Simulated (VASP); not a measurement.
# Cs2AgBiBr6 (Fm-3m) in VASP: single point with LDA

Aim: the single point of Cs2AgBiBr6 with LDA.

All numbers are computed with VASP 6.6.1; they aren't measurements. Logs are shortened: lines on timing, memory, paths and dates and some standing lists are left out, and cuts for length are marked.

**1. The cell of the first run**

Symmetry: Fm-3m, No. 225, cubic system. Conventional cell: a = 10.996 Å, b = 10.996 Å, c = 10.996 Å, α = 90.00°, β = 90.00°, γ = 90.00°. Within 5.1 Å of Cs (site symmetry -43m) lie 12 Br at 3.89 Å and 4 Ag at 4.76 Å and 4 Bi at 4.76 Å. Ag (site symmetry m-3m) has 6 Br at 2.69 Å within 3.5 Å. Within 3.7 Å of Bi (site symmetry m-3m) lie 6 Br at 2.81 Å. Br (site symmetry 4mm) has 1 Ag at 2.69 Å and 1 Bi at 2.81 Å within 3.5 Å.

**2. Single point, LDA**

INCAR

```
SYSTEM = Cs2AgBiBr6
  PREC = Accurate
  ENCUT = 520
  EDIFF = 1E-6
  ISMEAR = 0
  SIGMA = 0.02
  LREAL = .False.
  LASPH = .True.
  NELM = 100
  ALGO = Normal
  ISIF = 2
  LWAVE = .False.
  LCHARG = .True.
  GGA = CA
  LELF = .True.
  LVHAR = .True.
  NBANDS = 54
```

KPOINTS

```
regular mesh
0
Gamma
  4 4 4
  0 0 0
```

POSCAR

```
Cs2AgBiBr6
1.0
    0.0000000000      5.4981619733      5.4981619733
    5.4981619733      0.0000000000      5.4981619733
    5.4981619733      5.4981619733      0.0000000000
Cs Ag Bi Br
2 1 1 6
Direct
    0.2500000000      0.2500000000      0.2500000000
    0.7500000000      0.7500000000      0.7500000000
    0.5000000000      0.5000000000      0.5000000000
    0.0000000000      0.0000000000      0.0000000000
    0.2554515577      0.7445484423      0.2554515577
    0.2554515577      0.7445484423      0.7445484423
    0.7445484423      0.2554515577      0.7445484423
    0.7445484423      0.2554515577      0.2554515577
    0.2554515577      0.2554515577      0.7445484423
    0.7445484423      0.7445484423      0.2554515577
```

Potentials or basis: VASP PAW LDA potentials, release 64 (Cs_sv, Ag, Bi_d, Br).

The run is started by

```sh
$ cat potpaw_LDA.64/Cs_sv/POTCAR potpaw_LDA.64/Ag/POTCAR potpaw_LDA.64/Bi_d/POTCAR potpaw_LDA.64/Br/POTCAR > POTCAR
$ mpirun -np 1 vasp_std > vasp.out
```

OUTCAR:

```text
SYSTEM = Cs2AgBiBr6
   PREC = Accurate
   ENCUT = 520
   EDIFF = 1E-6
   ISMEAR = 0
   LREAL = .False.
   LASPH = .True.
   NELM = 100
   ISIF = 2
   GGA = CA

 ion  position               nearest neighbor table
   1  0.250  0.250  0.250-
   2  0.750  0.750  0.750-
   3  0.500  0.500  0.500-   5 2.69   6 2.69   7 2.69   8 2.69   9 2.69  10 2.69
   4  0.000  0.000  0.000-   5 2.81   6 2.81   7 2.81   8 2.81   9 2.81  10 2.81
   5  0.255  0.745  0.255-   3 2.69   4 2.81
   6  0.255  0.745  0.745-   3 2.69   4 2.81
   7  0.745  0.255  0.745-   3 2.69   4 2.81
   8  0.745  0.255  0.255-   3 2.69   4 2.81
   9  0.255  0.255  0.745-   3 2.69   4 2.81
  10  0.745  0.745  0.255-   3 2.69   4 2.81

  LATTYP: Found a face centered cubic cell.
 ALAT       =    10.9963239466

  Lattice vectors:

 A1 = (   0.0000000000,   5.4981619733,   5.4981619733)
 A2 = (   5.4981619733,   0.0000000000,   5.4981619733)
 A3 = (   5.4981619733,   5.4981619733,   0.0000000000)

Analysis of symmetry for initial positions (statically):
=====================================================================
 Subroutine PRICEL returns:
 Original cell was already a primitive cell.

 Routine SETGRP: Setting up the symmetry group for a
 face centered cubic supercell.

 Subroutine GETGRP returns: Found 48 space group operations
 (whereof 48 operations were pure point group operations)
 out of a pool of 48 trial point group operations.

The static configuration has the point symmetry O_h .

Analysis of symmetry for dynamics (positions and initial velocities):
=====================================================================
 Subroutine PRICEL returns:
 Original cell was already a primitive cell.

 Routine SETGRP: Setting up the symmetry group for a
 face centered cubic supercell.

 Subroutine GETGRP returns: Found 48 space group operations
 (whereof 48 operations were pure point group operations)
 out of a pool of 48 trial point group operations.

The dynamic configuration has the point symmetry O_h .

 Subroutine INISYM returns: Found 48 space group operations
 (whereof 48 operations are pure point group operations),
 and found     1 'primitive' translations

----------------------------------------------------------------------------------------

                                     Primitive cell

  volume of cell :     332.4165

  direct lattice vectors                    reciprocal lattice vectors
     0.000000000  5.498161973  5.498161973    -0.090939482  0.090939482  0.090939482
     5.498161973  0.000000000  5.498161973     0.090939482 -0.090939482  0.090939482
     5.498161973  5.498161973  0.000000000     0.090939482  0.090939482 -0.090939482

  length of vectors
     7.775575231  7.775575231  7.775575231     0.157511803  0.157511803  0.157511803

  position of ions in fractional coordinates (direct lattice)
     0.250000000  0.250000000  0.250000000
     0.750000000  0.750000000  0.750000000
     0.500000000  0.500000000  0.500000000
     0.000000000  0.000000000  0.000000000
     0.255451558  0.744548442  0.255451558
     0.255451558  0.744548442  0.744548442
     0.744548442  0.255451558  0.744548442
     0.744548442  0.255451558  0.255451558
     0.255451558  0.255451558  0.744548442
     0.744548442  0.744548442  0.255451558

  ion indices of the primitive-cell ions
   primitive index   ion index
                 1           1
                 2           2
                 3           3
                 4           4
                 5           5
                 6           6
                 7           7
                 8           8
                 9           9
                10          10

----------------------------------------------------------------------------------------

 KPOINTS: regular mesh

Automatic generation of k-mesh.
 Grid dimensions read from file:
 generate k-points for:    4    4    4

 Generating k-lattice:

  Cartesian coordinates                     Fractional coordinates (reciprocal lattice)
    -0.022734870  0.022734870  0.022734870     0.250000000  0.000000000  0.000000000
     0.022734870 -0.022734870  0.022734870     0.000000000  0.250000000  0.000000000
     0.022734870  0.022734870 -0.022734870     0.000000000  0.000000000  0.250000000

  Length of vectors
     0.039377951  0.039377951  0.039377951

  Shift w.r.t. Gamma in fractional coordinates (k-lattice)
     0.000000000  0.000000000  0.000000000

 Subroutine IBZKPT returns following result:
 ===========================================

 Found      8 irreducible k-points:

 Following reciprocal coordinates:
            Coordinates               Weight
  0.000000  0.000000  0.000000      1.000000
  0.250000  0.000000  0.000000      8.000000
  0.500000  0.000000  0.000000      4.000000
  0.250000  0.250000  0.000000      6.000000
  0.500000  0.250000  0.000000     24.000000
 -0.250000  0.250000  0.000000     12.000000
  0.500000  0.500000  0.000000      3.000000
 -0.250000  0.500000  0.250000      6.000000
   k-points           NKPTS =      8   k-points in BZ     NKDIM =      8   number of bands    NBANDS=     54
   number of dos      NEDOS =    301   number of ions     NIONS =     10
   total plane-waves  NPLWV = 216000
   dimension x,y,z NGX =    60 NGY =   60 NGZ =   60
   dimension x,y,z NGXF=   120 NGYF=  120 NGZF=  120
   ions per type =               2   1   1   6
   NGX,Y,Z   is equivalent  to a cutoff of  12.83, 12.83, 12.83 a.u.
   NGXF,Y,Z  is equivalent  to a cutoff of  25.66, 25.66, 25.66 a.u.
 SYSTEM =  Cs2AgBiBr6
   PREC   = accura    normal or accurate (medium, high low for compatibility)
   ISTART =      0    job   : 0-new  1-cont  2-samecut
   ICHARG =      2    charge: 1-file 2-atom 10-const
   ISPIN  =      1    spin polarized calculation?
   LNONCOLLINEAR =      F non collinear calculations
   LSORBIT =      F    spin-orbit coupling
   LASPH  =      T    aspherical Exc in radial PAW
   ENCUT  =  520.0 eV  38.22 Ry    6.18 a.u.  14.46 14.46 14.46*2*pi/ulx,y,z
   NELM   =    100;   NELMIN=  2; NELMDL= -5     # of ELM steps
   EDIFF  = 0.1E-05   stopping-criterion for ELM
   LREAL  =      F    real-space projection
   EDIFFG = 0.1E-04   stopping-criterion for IOM
   NSW    =      0    number of steps for IOM
   IBRION =     -1    ionic relax: 0-MD 1-quasi-New 2-CG
   NFREE  =      0    steps in history (QN), initial steepest desc. (CG)
   ISIF   =      2    stress and relaxation
   ISYM   =      2    0-nonsym 1-usesym 2-fastsym
   POTIM  = 0.5000    time-step for ionic-motion
   TEBEG  =    0.0;   TEEND  =   0.0 temperature during run
   PSTRESS=    0.0 pullay stress
   NELECT =      86.0000    total number of electrons
   NUPDOWN=      -1.0000    fix difference up-down
   EMIN   =  10.00;   EMAX   =-10.00  energy-range for DOS
   EFERMI =   0.00;   METHOD = LEGACY
   ISMEAR =     0;   SIGMA  =   0.02  broadening in eV -4-tet -1-fermi 0-gaus
   EFERMI_NEDOS =   21; number of points for ismear=-14 and -15
   IALGO  =     38    algorithm
   IMIX   =      4    mixing-type and parameters
     AMIX     =   0.40;   BMIX     =  1.00
     AMIX_MAG =   1.60;   BMIX_MAG =  1.00
  volume/ion in A,a.u.               =      33.24       224.33
  Fermi-wavevector in a.u.,A,eV,Ry     =   1.043150  1.971268 14.805343  1.088162
  Thomas-Fermi vector in A             =   2.177847
   LORBIT       =      0    0 simple, 1 ext, 2 COOP (PROOUT), +10 PAW based schemes
   GGA     = CA    functional components
   LHFCALC =     F    Hartree Fock is set to
   AEXX    =    0.0000 exact exchange contribution
   IVDW    =     0    specifies the selected vdW correction
   LEPSILON=     F    determine dielectric tensor
   LRPA    =     F    only Hartree local field effects (RPA)
 non-spin polarized calculation
 Gauss-broadening in eV      SIGMA  =   0.02
  energy-cutoff  :      520.00
  volume of cell :      332.42
 maximum number of plane-waves:      8984
 NGX is ok and might be reduce to    60
   NGX = 29   NGY = 29   NGZ = 29

 number of electron      86.0000003 magnetization

 Free energy of the ion-electron system (eV)
  ---------------------------------------------------
  ext. energy  EPLUGINS =         0.00000000
  ---------------------------------------------------
  free energy    TOTEN  =       -34.33129497 eV

  energy without entropy =      -34.33129497  energy(sigma->0) =      -34.33129497

 E-fermi :   2.1345     XC(G=0):  -8.8456

 val. band max:        1.9913405856   @ k =   0.5000   0.5000   0.0000
 cond. band min:       2.9392684434   @ k =   0.5000   0.0000   0.0000
 fundamental gap:      0.9479278578
 Fermi energy:         2.1344691495

 k-point     1 :       0.0000    0.0000    0.0000
  band No.  band energies     occupation
      1     -21.2513      2.00000
      2     -21.2513      2.00000
      3     -21.1982      2.00000
      4     -21.1982      2.00000
      5     -21.1982      2.00000
      6     -18.8779      2.00000
[... 46 lines left out ...]
     53       6.9097      0.00000
     54       7.3047      0.00000

 k-point     2 :       0.2500    0.0000    0.0000
  band No.  band energies     occupation
      1     -21.2513      2.00000
      2     -21.2513      2.00000
      3     -21.1983      2.00000
      4     -21.1983      2.00000
      5     -21.1983      2.00000
      6     -18.8760      2.00000
[... 46 lines left out ...]
     53       7.2660      0.00000
     54       7.3959      0.00000

 k-point     3 :       0.5000    0.0000    0.0000
  band No.  band energies     occupation
      1     -21.2513      2.00000
      2     -21.2513      2.00000
      3     -21.1983      2.00000
      4     -21.1983      2.00000
      5     -21.1983      2.00000
      6     -18.8721      2.00000
[... 46 lines left out ...]
     53       7.9196      0.00000
     54       8.1088      0.00000

 k-point     4 :       0.2500    0.2500    0.0000
  band No.  band energies     occupation
      1     -21.2513      2.00000
      2     -21.2513      2.00000
      3     -21.1983      2.00000
      4     -21.1983      2.00000
      5     -21.1983      2.00000
      6     -18.8757      2.00000
[... 46 lines left out ...]
     53       7.4631      0.00000
     54       7.4631      0.00000

 k-point     5 :       0.5000    0.2500    0.0000
  band No.  band energies     occupation
      1     -21.2513      2.00000
      2     -21.2513      2.00000
      3     -21.1983      2.00000
      4     -21.1983      2.00000
      5     -21.1982      2.00000
      6     -18.8731      2.00000
[... 46 lines left out ...]
     53       7.7171      0.00000
     54       7.7595      0.00000

 k-point     6 :      -0.2500    0.2500    0.0000
  band No.  band energies     occupation
      1     -21.2513      2.00000
      2     -21.2513      2.00000
      3     -21.1983      2.00000
      4     -21.1983      2.00000
      5     -21.1983      2.00000
      6     -18.8738      2.00000
[... 46 lines left out ...]
     53       7.7017      0.00000
     54       7.9305      0.00000

 k-point     7 :       0.5000    0.5000    0.0000
  band No.  band energies     occupation
      1     -21.2513      2.00000
      2     -21.2513      2.00000
      3     -21.1983      2.00000
      4     -21.1982      2.00000
      5     -21.1982      2.00000
      6     -18.8735      2.00000
[... 46 lines left out ...]
     53       7.8862      0.00000
     54       8.3291      0.00000

 k-point     8 :      -0.2500    0.5000    0.2500
  band No.  band energies     occupation
      1     -21.2513      2.00000
      2     -21.2513      2.00000
      3     -21.1983      2.00000
      4     -21.1983      2.00000
      5     -21.1982      2.00000
      6     -18.8718      2.00000
[... 46 lines left out ...]
     53       7.6220      0.00000
     54       7.9942      0.00000

------------------------ aborting loop because EDIFF is reached ----------------------------------------

  FORCE on cell =-STRESS in cart. coord.  units (eV):
  Direction    XX          YY          ZZ          XY          YZ          ZX
  --------------------------------------------------------------------------------------
  -------------------------------------------------------------------------------------
  Total        0.1589019      0.1589019      0.1589019      0.0000000      0.0000000     -0.0000000
  in kB        0.7658734      0.7658734      0.7658734      0.0000000      0.0000000     -0.0000000
  external PRESSURE =       0.7658734 kB  Pullay stress =       0.0000000 kB

 VOLUME and BASIS-vectors are now :
 -----------------------------------------------------------------------------
  energy-cutoff  :      520.00
  volume of cell :      332.42
      direct lattice vectors                 reciprocal lattice vectors
     0.000000000  5.498161973  5.498161973    -0.090939482  0.090939482  0.090939482
     5.498161973  0.000000000  5.498161973     0.090939482 -0.090939482  0.090939482
     5.498161973  5.498161973  0.000000000     0.090939482  0.090939482 -0.090939482

 POSITION                                       TOTAL-FORCE (eV/Angst)
 -----------------------------------------------------------------------------------
      2.74908      2.74908      2.74908         0.000000     -0.000000      0.000000
      8.24724      8.24724      8.24724        -0.000000     -0.000000      0.000000
      5.49816      5.49816      5.49816        -0.000000     -0.000000      0.000000
      0.00000      0.00000      0.00000        -0.000000     -0.000000      0.000000
      5.49816      2.80903      5.49816        -0.000000      0.007770      0.000000
      8.18730      5.49816      5.49816        -0.007770     -0.000000      0.000000
      5.49816      8.18730      5.49816        -0.000000     -0.007770      0.000000
      2.80903      5.49816      5.49816         0.007770     -0.000000      0.000000
      5.49816      5.49816      2.80903        -0.000000     -0.000000      0.007770
      5.49816      5.49816      8.18730        -0.000000     -0.000000     -0.007770
 -----------------------------------------------------------------------------------
    total drift:                                0.000000      0.000000     -0.000000

  FREE ENERGIE OF THE ION-ELECTRON SYSTEM (eV)
  ---------------------------------------------------
  free  energy   TOTEN  =       -34.3312949682 eV

  energy  without entropy=      -34.3312949682  energy(sigma->0) =      -34.33129497
```

Wall time 5.4 min (1 thread of AMD EPYC 7R43 (Zen 3), shared host); peak memory 0.42 GiB.

Results:

* Free energy: -34.3313 eV
* Pressure: 0.1 GPa
* Largest force: 0.008 eV/Å
* Band gap on the k mesh: 0.95 eV (least direct gap 2.29 eV)

Forces on the atoms (eV/Å):
```
Cs   0.000  0.000  0.000
Cs   0.000  0.000  0.000
Ag   0.000  0.000  0.000
Bi   0.000  0.000  0.000
Br   0.000  0.008  0.000
Br  -0.008  0.000  0.000
Br   0.000 -0.008  0.000
Br   0.008  0.000  0.000
Br   0.000  0.000  0.008
Br   0.000  0.000 -0.008
```

Levels at points of the mesh, in eV from the valence-band top:
| k point | band 39 | band 40 | band 41 | band 42 | band 43 | band 44 | band 45 | band 46 | band 47 | band 48 |
| --- | --- | --- | --- | --- | --- | --- | --- | --- | --- | --- |
| (0.00, 0.00, 0.00) | -1.42 | -1.42 | -1.42 | -0.69 | -0.69 | 1.88 | 1.88 | 1.88 | 3.18 | 3.94 |
| (0.50, 0.00, 0.00) | -1.79 | -1.78 | -1.71 | -1.41 | -1.41 | 0.95 | 3.52 | 3.52 | 4.56 | 4.63 |
| (0.50, 0.50, 0.00) | -1.85 | -1.85 | -1.45 | -0.70 | 0.00 | 2.46 | 2.46 | 2.87 | 4.57 | 4.88 |

Caveat: spin-orbit coupling is left out, which moves the levels of the heavy elements.
